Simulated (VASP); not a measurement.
# AsRu under strain, part 2 of 2

Aim: follow the pressure of AsRu through compression, expansion and shear. All runs use PBEsol. Left out of this account: 1 further run (fields: a reference on another mesh). The start is a computed cell from the Materials Project.

VASP 6.6.1; PBEsol; plane waves and PAW (As, Ru_pv).

Still holding for the runs below: Spin-orbit coupling is off here; it would split degenerate levels.

So far, pressure (GPa): step 2 (bands, cell as listed) -4.13; step 3 (cell volume +4.0 %) -11.2; step 4 (cell volume +8.0 %) -16.8; step 5 (bands, sheared, principal strains -2.5, +0.8, +1.7 %) -3.90.

## Step 6: Bands, volume times 0.96

The cell is compressed evenly, with fractional positions held.

INCAR

```
SYSTEM = AsRu
PREC = Accurate
ENCUT = 400
EDIFF = 1E-06
NELM = 100
ISMEAR = -1
SIGMA = 0.05
LREAL = .FALSE.
ALGO = Normal
GGA = PS
NBANDS = 59
LASPH = .TRUE.
LORBIT = 11
LWAVE = .FALSE.
LCHARG = .FALSE.
KPAR = 8
```

POSCAR

```
AsRu
1.0
    5.6540411557      0.0000000000      0.0000000000
    0.0000000000      3.2975999637      0.0000000000
    0.0000000000      0.0000000000      6.2826169778
As Ru
4 4
Direct
    0.6962201500      0.2500000000      0.0699048100
    0.3037798500      0.7500000000      0.9300951900
    0.1962201500      0.2500000000      0.4300951900
    0.8037798500      0.7500000000      0.5699048100
    0.4945708900      0.2500000000      0.7044635600
    0.5054291100      0.7500000000      0.2955364400
    0.9945708900      0.2500000000      0.7955364400
    0.0054291100      0.7500000000      0.2044635600
```

KPOINTS

```
Automatic mesh
0
Gamma
5 9 5
0 0 0
```

KPOINTS_OPT

```
Line mode
12
Line-mode
Reciprocal
  0.00000000   0.00000000   0.00000000 GAMMA
  0.00000000  -0.50000000   0.00000000 X

  0.00000000  -0.50000000   0.00000000 X
 -0.50000000  -0.50000000   0.00000000 S

 -0.50000000  -0.50000000   0.00000000 S
 -0.50000000   0.00000000   0.00000000 Y

 -0.50000000   0.00000000   0.00000000 Y
  0.00000000   0.00000000   0.00000000 GAMMA

  0.00000000   0.00000000   0.00000000 GAMMA
  0.00000000   0.00000000  -0.50000000 Z

  0.00000000   0.00000000  -0.50000000 Z
  0.00000000  -0.50000000  -0.50000000 U

  0.00000000  -0.50000000  -0.50000000 U
 -0.50000000  -0.50000000  -0.50000000 R

 -0.50000000  -0.50000000  -0.50000000 R
 -0.50000000   0.00000000  -0.50000000 T

 -0.50000000   0.00000000  -0.50000000 T
  0.00000000   0.00000000  -0.50000000 Z

 -0.50000000   0.00000000   0.00000000 Y
 -0.50000000   0.00000000  -0.50000000 T

  0.00000000  -0.50000000  -0.50000000 U
  0.00000000  -0.50000000   0.00000000 X

 -0.50000000  -0.50000000   0.00000000 S
 -0.50000000  -0.50000000  -0.50000000 R
```

PAW data sets: As and Ru_pv (PBE family, release 64).

On the command line:

```console
$ mpirun -np 8 vasp_std
```

It took 2.4 min on 8 MPI ranks of AMD EPYC 7R13 (Zen 3), shared host; peak memory 3.1 GiB.

This step gave:

```
SCF cycles              : 14
irreducible k-points    : 45
symmetry operations     : 8
free energy (TOTEN)     : -63.2695 eV
energy at zero smearing : -63.2469 eV
Fermi energy            : 10.35 eV
pressure                : 4.921 GPa
```

Electronic bands along the path, in eV, zero at the Fermi level; # counts the bands kept:

```
          point    #19    #20    #21    #22    #23    #24   #25   #26
              Γ  -0.95  -0.91  -0.73  -0.44  -0.33   0.80  1.40  2.29
0.55 of the way  -1.12  -0.97  -0.43  -0.27   0.00   1.18  1.81  1.85
              X  -0.89  -0.89  -0.13  -0.13   0.18   0.18  1.52  1.52
0.55 of the way  -0.48  -0.48  -0.09  -0.09   0.07   0.07  1.48  1.48
              S  -0.46  -0.46   0.00   0.00   0.00   0.00  1.61  1.61
0.45 of the way  -0.89  -0.89  -0.08  -0.08   0.58   0.58  1.49  1.49
              Y  -0.82  -0.82  -0.70  -0.70   0.50   0.50  2.41  2.41
0.45 of the way  -1.17  -0.84  -0.57  -0.35   0.64   0.81  0.94  2.53
              Γ  -0.95  -0.91  -0.73  -0.44  -0.33   0.80  1.40  2.29
0.45 of the way  -1.44  -0.86  -0.67  -0.51   0.48   0.85  1.63  2.12
              Z  -1.24  -1.24  -0.65  -0.65   1.50   1.50  1.94  1.94
0.55 of the way  -1.00  -1.00  -0.54  -0.54   0.79   0.79  1.63  1.63
              U  -0.96  -0.96  -0.03  -0.03   0.00   0.00  1.33  1.33
0.45 of the way  -0.86  -0.86  -0.03  -0.03   0.02   0.02  1.55  1.55
              R  -0.92  -0.92  -0.01  -0.01  -0.01  -0.01  2.55  2.55
0.45 of the way  -0.97  -0.97  -0.20  -0.20   0.68   0.68  1.33  1.33
              T  -1.16  -1.16  -0.41  -0.41   1.39   1.39  1.54  1.54
0.55 of the way  -0.82  -0.82  -0.73  -0.73   1.24   1.24  2.03  2.03
              Z  -1.24  -1.24  -0.65  -0.65   1.50   1.50  1.94  1.94
      jump to Y  -0.82  -0.82  -0.70  -0.70   0.50   0.50  2.41  2.41
0.45 of the way  -0.91  -0.91  -0.67  -0.67   0.77   0.77  2.22  2.22
              T  -1.16  -1.16  -0.41  -0.41   1.39   1.39  1.54  1.54
      jump to U  -0.96  -0.96  -0.03  -0.03   0.00   0.00  1.33  1.33
0.55 of the way  -0.98  -0.98  -0.09  -0.09   0.11   0.11  1.32  1.32
              X  -0.89  -0.89  -0.13  -0.13   0.18   0.18  1.52  1.52
      jump to S  -0.46  -0.46   0.00   0.00   0.00   0.00  1.61  1.61
```

Of the projections kept (As, Ru), the largest for each band there; the rest of the weight can lie on other orbitals:

```csv
point,#19,#20,#21,#22,#23,#24,#25,#26
Γ,Ru 0.90,Ru 0.98,As 0.54,Ru 0.96,Ru 0.93,Ru 0.90,Ru 0.53,Ru 0.76
X,Ru 0.88,Ru 0.88,Ru 0.96,Ru 0.96,Ru 0.98,Ru 0.98,Ru 0.92,Ru 0.92
S,Ru 0.91,Ru 0.91,Ru 0.96,Ru 0.96,Ru 0.96,Ru 0.96,Ru 0.78,Ru 0.78
Y,Ru 0.94,Ru 0.94,Ru 0.98,Ru 0.98,Ru 0.65,Ru 0.65,Ru 0.54,Ru 0.54
Γ,Ru 0.90,Ru 0.98,As 0.54,Ru 0.96,Ru 0.93,Ru 0.90,Ru 0.53,Ru 0.76
Z,Ru 0.88,Ru 0.88,Ru 0.98,Ru 0.98,Ru 0.85,Ru 0.85,Ru 0.57,Ru 0.57
```

Force by atom:

```csv
atom,x (eV/Å),y (eV/Å),z (eV/Å),size
As1,-0.051,0.000,-0.089,0.102
As2,0.051,0.000,0.089,0.102
As3,-0.051,0.000,0.089,0.102
As4,0.051,0.000,-0.089,0.102
Ru5,0.228,0.000,-0.212,0.311
Ru6,-0.228,0.000,0.212,0.311
Ru7,0.228,0.000,0.212,0.311
Ru8,-0.228,0.000,-0.212,0.311
```

 The pressure is 4.92 GPa.

Between step 2 and this run (cell volume -4.0 %) the value for the pressure moves from -4.13 GPa to 4.92 GPa.

## Step 7: Bands, volume times 0.92

The cell is scaled evenly once more. A prediction first. A parabola through the 4 pressures of evenly scaled cells so far, P = -4.10 -201.4 t +474 t² GPa with t = ln(V/V₁) and V₁ the volume at scale 1, gives 15.98 GPa at t = -0.0834.

INCAR is that of step 6.

POSCAR: that of step 6 with these lines changed.

```diff
@@ -2,5 +2,5 @@
 1.0
-    5.6540411557      0.0000000000      0.0000000000
-    0.0000000000      3.2975999637      0.0000000000
-    0.0000000000      0.0000000000      6.2826169778
+    5.5743961643      0.0000000000      0.0000000000
+    0.0000000000      3.2511487064      0.0000000000
+    0.0000000000      0.0000000000      6.1941176264
 As Ru
```

KPOINTS is that of step 6.

KPOINTS_OPT is that of step 6.

On the command line:

```console
$ mpirun -np 8 vasp_std
```

Elapsed: 2.2 min, on 8 MPI ranks; peak memory 2.9 GiB; 17 min of CPU time.

Numbers from this step:

```
free energy (TOTEN)     : -62.9364 eV
energy at zero smearing : -62.9153 eV
Fermi energy            : 11.03 eV
pressure                : 16.42 GPa
```

Electronic bands along the path, in eV, zero at the Fermi level; # counts the bands kept:

| point | #19 | #20 | #21 | #22 | #23 | #24 | #25 | #26 |
| --- | --- | --- | --- | --- | --- | --- | --- | --- |
| Γ | -1.03 | -0.99 | -0.77 | -0.48 | -0.35 | 0.84 | 1.59 | 2.39 |
| 0.45 of the way | -1.07 | -1.05 | -0.47 | -0.30 | -0.14 | 1.18 | 1.87 | 2.06 |
| X | -0.97 | -0.97 | -0.14 | -0.14 | 0.19 | 0.19 | 1.63 | 1.63 |
| 0.55 of the way | -0.52 | -0.52 | -0.10 | -0.10 | 0.07 | 0.07 | 1.60 | 1.60 |
| S | -0.49 | -0.49 | 0.00 | 0.00 | 0.00 | 0.00 | 1.74 | 1.74 |
| 0.45 of the way | -0.96 | -0.96 | -0.07 | -0.07 | 0.63 | 0.63 | 1.63 | 1.63 |
| Y | -0.88 | -0.88 | -0.76 | -0.76 | 0.58 | 0.58 | 2.50 | 2.50 |
| 0.55 of the way | -1.20 | -0.93 | -0.60 | -0.33 | 0.51 | 0.74 | 1.22 | 2.71 |
| Γ | -1.03 | -0.99 | -0.77 | -0.48 | -0.35 | 0.84 | 1.59 | 2.39 |
| 0.55 of the way | -1.58 | -0.89 | -0.84 | -0.58 | 0.77 | 0.98 | 1.86 | 2.17 |
| Z | -1.33 | -1.33 | -0.71 | -0.71 | 1.61 | 1.61 | 2.04 | 2.04 |
| 0.55 of the way | -1.07 | -1.07 | -0.59 | -0.59 | 0.85 | 0.85 | 1.74 | 1.74 |
| U | -1.03 | -1.03 | -0.03 | -0.03 | -0.01 | -0.01 | 1.39 | 1.39 |
| 0.45 of the way | -0.93 | -0.93 | -0.03 | -0.03 | 0.02 | 0.02 | 1.62 | 1.62 |
| R | -1.00 | -1.00 | -0.02 | -0.02 | -0.02 | -0.02 | 2.66 | 2.66 |
| 0.45 of the way | -1.06 | -1.06 | -0.21 | -0.21 | 0.73 | 0.73 | 1.45 | 1.45 |
| T | -1.26 | -1.26 | -0.43 | -0.43 | 1.46 | 1.46 | 1.71 | 1.71 |
| 0.55 of the way | -0.89 | -0.89 | -0.78 | -0.78 | 1.36 | 1.36 | 2.17 | 2.17 |
| Z | -1.33 | -1.33 | -0.71 | -0.71 | 1.61 | 1.61 | 2.04 | 2.04 |
| jump to Y | -0.88 | -0.88 | -0.76 | -0.76 | 0.58 | 0.58 | 2.50 | 2.50 |
| 0.55 of the way | -1.06 | -1.06 | -0.66 | -0.66 | 0.97 | 0.97 | 2.23 | 2.23 |
| T | -1.26 | -1.26 | -0.43 | -0.43 | 1.46 | 1.46 | 1.71 | 1.71 |
| jump to U | -1.03 | -1.03 | -0.03 | -0.03 | -0.01 | -0.01 | 1.39 | 1.39 |
| 0.45 of the way | -1.06 | -1.06 | -0.09 | -0.09 | 0.08 | 0.08 | 1.39 | 1.39 |
| X | -0.97 | -0.97 | -0.14 | -0.14 | 0.19 | 0.19 | 1.63 | 1.63 |
| jump to S | -0.49 | -0.49 | 0.00 | 0.00 | 0.00 | 0.00 | 1.74 | 1.74 |

Of the projections kept (As, Ru), the largest for each band there; the rest of the weight can lie on other orbitals:

| point | #19 | #20 | #21 | #22 | #23 | #24 | #25 | #26 |
| --- | --- | --- | --- | --- | --- | --- | --- | --- |
| Γ | Ru 0.90 | Ru 0.98 | As 0.54 | Ru 0.95 | Ru 0.92 | Ru 0.90 | As 0.51 | Ru 0.74 |
| X | Ru 0.87 | Ru 0.87 | Ru 0.96 | Ru 0.96 | Ru 0.98 | Ru 0.98 | Ru 0.92 | Ru 0.92 |
| S | Ru 0.90 | Ru 0.90 | Ru 0.96 | Ru 0.96 | Ru 0.96 | Ru 0.96 | Ru 0.77 | Ru 0.77 |
| Y | Ru 0.94 | Ru 0.94 | Ru 0.98 | Ru 0.98 | Ru 0.63 | Ru 0.63 | Ru 0.54 | Ru 0.54 |
| Γ | Ru 0.90 | Ru 0.98 | As 0.54 | Ru 0.95 | Ru 0.92 | Ru 0.90 | As 0.51 | Ru 0.74 |
| Z | Ru 0.87 | Ru 0.87 | Ru 0.98 | Ru 0.98 | Ru 0.85 | Ru 0.85 | Ru 0.57 | Ru 0.57 |

Force by atom:

| atom | x (eV/Å) | y (eV/Å) | z (eV/Å) | size |
| --- | --- | --- | --- | --- |
| As1 | -0.163 | 0.000 | -0.165 | 0.232 |
| As2 | 0.163 | 0.000 | 0.165 | 0.232 |
| As3 | -0.163 | 0.000 | 0.165 | 0.232 |
| As4 | 0.163 | 0.000 | -0.165 | 0.232 |
| Ru5 | 0.376 | 0.000 | -0.341 | 0.508 |
| Ru6 | -0.376 | 0.000 | 0.341 | 0.508 |
| Ru7 | 0.376 | 0.000 | 0.341 | 0.508 |
| Ru8 | -0.376 | 0.000 | -0.341 | 0.508 |

 The pressure is 16.42 GPa. The parabola predicted 15.98 GPa, -0.44 GPa off.

## Step 8: Bands, atoms displaced by up to 0.05 Å

The atoms are moved off their sites at random, as a crude picture of disorder.

INCAR is that of step 7.

POSCAR

```
AsRu
1.0
    5.7315034000      0.0000000000      0.0000000000
    0.0000000000      3.3427781800      0.0000000000
    0.0000000000      0.0000000000      6.3686909200
As Ru
4 4
Direct
    0.6953900000      0.2525010000      0.0749330000
    0.3035090000      0.7637470000      0.9341090000
    0.1990430000      0.2396870000      0.4316080000
    0.8071700000      0.7533070000      0.5696590000
    0.4910680000      0.2554600000      0.6996500000
    0.4977200000      0.7566400000      0.2932370000
    0.9915970000      0.2420050000      0.7915010000
    0.0126820000      0.7432100000      0.2010700000
```

KPOINTS is that of step 7.

KPOINTS_OPT is that of step 7.

On the command line:

```console
$ mpirun -np 8 vasp_std
```

Elapsed: 3.8 min, on 8 MPI ranks; peak memory 5.7 GiB.

Numbers from this step:

* SCF cycles: 16
* irreducible k-points: 113
* symmetry operations: 1
* free energy (TOTEN): -63.1794 eV
* energy at zero smearing: -63.1552 eV
* Fermi energy: 9.722 eV
* pressure: -3.554 GPa

The electronic bands at the labelled points (eV, zero at the Fermi level; # counts the bands kept):

| point | #19 | #20 | #21 | #22 | #23 | #24 | #25 | #26 |
| --- | --- | --- | --- | --- | --- | --- | --- | --- |
| Γ | -0.94 | -0.83 | -0.63 | -0.40 | -0.29 | 0.74 | 1.26 | 2.15 |
| 0.45 of the way | -0.95 | -0.86 | -0.44 | -0.27 | -0.12 | 1.03 | 1.68 | 1.85 |
| X | -0.84 | -0.78 | -0.14 | -0.09 | 0.17 | 0.19 | 1.40 | 1.42 |
| 0.55 of the way | -0.47 | -0.41 | -0.10 | -0.06 | 0.06 | 0.07 | 1.37 | 1.38 |
| S | -0.41 | -0.35 | -0.04 | 0.00 | 0.04 | 0.04 | 1.39 | 1.47 |
| 0.45 of the way | -0.85 | -0.81 | -0.15 | -0.03 | 0.47 | 0.56 | 1.31 | 1.42 |
| Y | -0.81 | -0.76 | -0.68 | -0.60 | 0.36 | 0.55 | 2.21 | 2.35 |
| 0.45 of the way | -1.09 | -0.78 | -0.53 | -0.31 | 0.57 | 0.77 | 0.90 | 2.34 |
| Γ | -0.94 | -0.83 | -0.63 | -0.40 | -0.29 | 0.74 | 1.26 | 2.15 |
| 0.45 of the way | -1.33 | -0.81 | -0.59 | -0.46 | 0.48 | 0.75 | 1.47 | 2.00 |
| Z | -1.17 | -1.10 | -0.61 | -0.55 | 1.32 | 1.40 | 1.74 | 1.77 |
| 0.55 of the way | -0.95 | -0.91 | -0.52 | -0.45 | 0.73 | 0.76 | 1.48 | 1.56 |
| U | -0.90 | -0.84 | -0.05 | -0.01 | 0.01 | 0.02 | 1.26 | 1.30 |
| 0.55 of the way | -0.77 | -0.76 | -0.05 | -0.02 | 0.02 | 0.04 | 1.57 | 1.62 |
| R | -0.83 | -0.80 | -0.05 | -0.02 | 0.01 | 0.02 | 2.31 | 2.39 |
| 0.55 of the way | -1.06 | -0.98 | -0.19 | -0.13 | 0.86 | 1.00 | 1.11 | 1.25 |
| T | -1.11 | -1.02 | -0.43 | -0.36 | 1.12 | 1.37 | 1.42 | 1.50 |
| 0.45 of the way | -0.85 | -0.79 | -0.60 | -0.55 | 1.01 | 1.12 | 1.79 | 1.95 |
| Z | -1.17 | -1.10 | -0.61 | -0.55 | 1.32 | 1.40 | 1.74 | 1.77 |
| jump to Y | -0.81 | -0.76 | -0.68 | -0.60 | 0.36 | 0.55 | 2.21 | 2.35 |
| 0.45 of the way | -0.88 | -0.81 | -0.68 | -0.58 | 0.61 | 0.79 | 2.03 | 2.10 |
| T | -1.11 | -1.02 | -0.43 | -0.36 | 1.12 | 1.37 | 1.42 | 1.50 |
| jump to U | -0.90 | -0.84 | -0.05 | -0.01 | 0.01 | 0.02 | 1.26 | 1.30 |
| 0.45 of the way | -0.91 | -0.88 | -0.10 | -0.06 | 0.08 | 0.10 | 1.20 | 1.20 |
| X | -0.84 | -0.78 | -0.14 | -0.09 | 0.17 | 0.19 | 1.40 | 1.42 |
| jump to S | -0.41 | -0.35 | -0.04 | 0.00 | 0.04 | 0.04 | 1.39 | 1.47 |

Of the projections kept (As, Ru), the largest for each band there; the rest of the weight can lie on other orbitals:

```csv
point,#19,#20,#21,#22,#23,#24,#25,#26
Γ,Ru 0.93,Ru 0.92,Ru 0.54,Ru 0.97,Ru 0.93,Ru 0.91,Ru 0.58,Ru 0.75
X,Ru 0.88,Ru 0.89,Ru 0.96,Ru 0.96,Ru 0.98,Ru 0.98,Ru 0.92,Ru 0.92
S,Ru 0.91,Ru 0.92,Ru 0.96,Ru 0.96,Ru 0.96,Ru 0.96,Ru 0.78,Ru 0.78
Y,Ru 0.92,Ru 0.95,Ru 0.98,Ru 0.98,Ru 0.67,Ru 0.65,Ru 0.54,Ru 0.58
Γ,Ru 0.93,Ru 0.92,Ru 0.54,Ru 0.97,Ru 0.93,Ru 0.91,Ru 0.58,Ru 0.75
Z,Ru 0.89,Ru 0.89,Ru 0.98,Ru 0.99,Ru 0.84,Ru 0.82,Ru 0.63,Ru 0.58
```

Force by atom:

```
atom  x (eV/Å)  y (eV/Å)  z (eV/Å)  size
 As1      0.33      0.01     -0.44  0.55
 As2      0.32     -0.33     -0.60  0.76
 As3     -0.41      0.30     -0.24  0.56
 As4     -0.50     -0.23     -0.25  0.61
 Ru5      0.35      0.10      0.41  0.55
 Ru6      0.95     -0.14      0.34  1.02
 Ru7      0.10      0.29      0.51  0.59
 Ru8     -1.14      0.00      0.27  1.17
```

 The pressure is -3.55 GPa, and the symmetry operations fall from 8 to 1.

## Step 9: Side by side

```
                                         cell   mesh  pressure (GPa)  gap (eV)
                               cell as listed  5×9×5           -4.13      none
                            volume times 1.04  5×9×5          -11.24      none
                            volume times 1.08  5×9×5          -16.80      none
sheared, principal strains -2.5, +0.8, +1.7 %  5×9×5           -3.90      none
                            volume times 0.96  5×9×5            4.92      none
                            volume times 0.92  5×9×5           16.42      none
              atoms displaced by up to 0.05 Å  5×9×5           -3.55      none
```

## Step 10: Results

- pressure, cell as listed: -4.13 GPa
- pressure, volume times 1.04: -11.2 GPa
- pressure, volume times 1.08: -16.8 GPa
- pressure, sheared, principal strains -2.5, +0.8, +1.7 %: -3.90 GPa
- pressure, volume times 0.96: 4.92 GPa
- pressure, volume times 0.92: 16.4 GPa
- pressure, atoms displaced by up to 0.05 Å: -3.55 GPa
- bulk modulus at the listed volume, shape and positions held: 203 GPa

What this shows: The slope of pressure against ln V at the listed volume gives a bulk modulus of 203 GPa at fixed shape and positions, an upper bound since the atoms bear forces. The atoms were not relaxed in the changed cells. Spin-orbit coupling is left out; it would split some degenerate bands.

[Lines on the potential files, build, host, timing and source positions are cut from VASP's logs without a mark.]

[Logs are printed without paths, hosts, clocks, repeated set-up lines and the standing remarks that a program may print on its own settings, such as how far it seeks lower states.]

[Hosts, paths, dates, database ids (printed as entryN), source tags and the programs' standing remarks are cut or masked in the printed files.]

[A measured line is paired with the nearest computed mode of its activity, which favours agreement.]

[In band tables of VASP the shares of atoms and orbitals are scaled to a sum of 1 inside the atoms' spheres.]
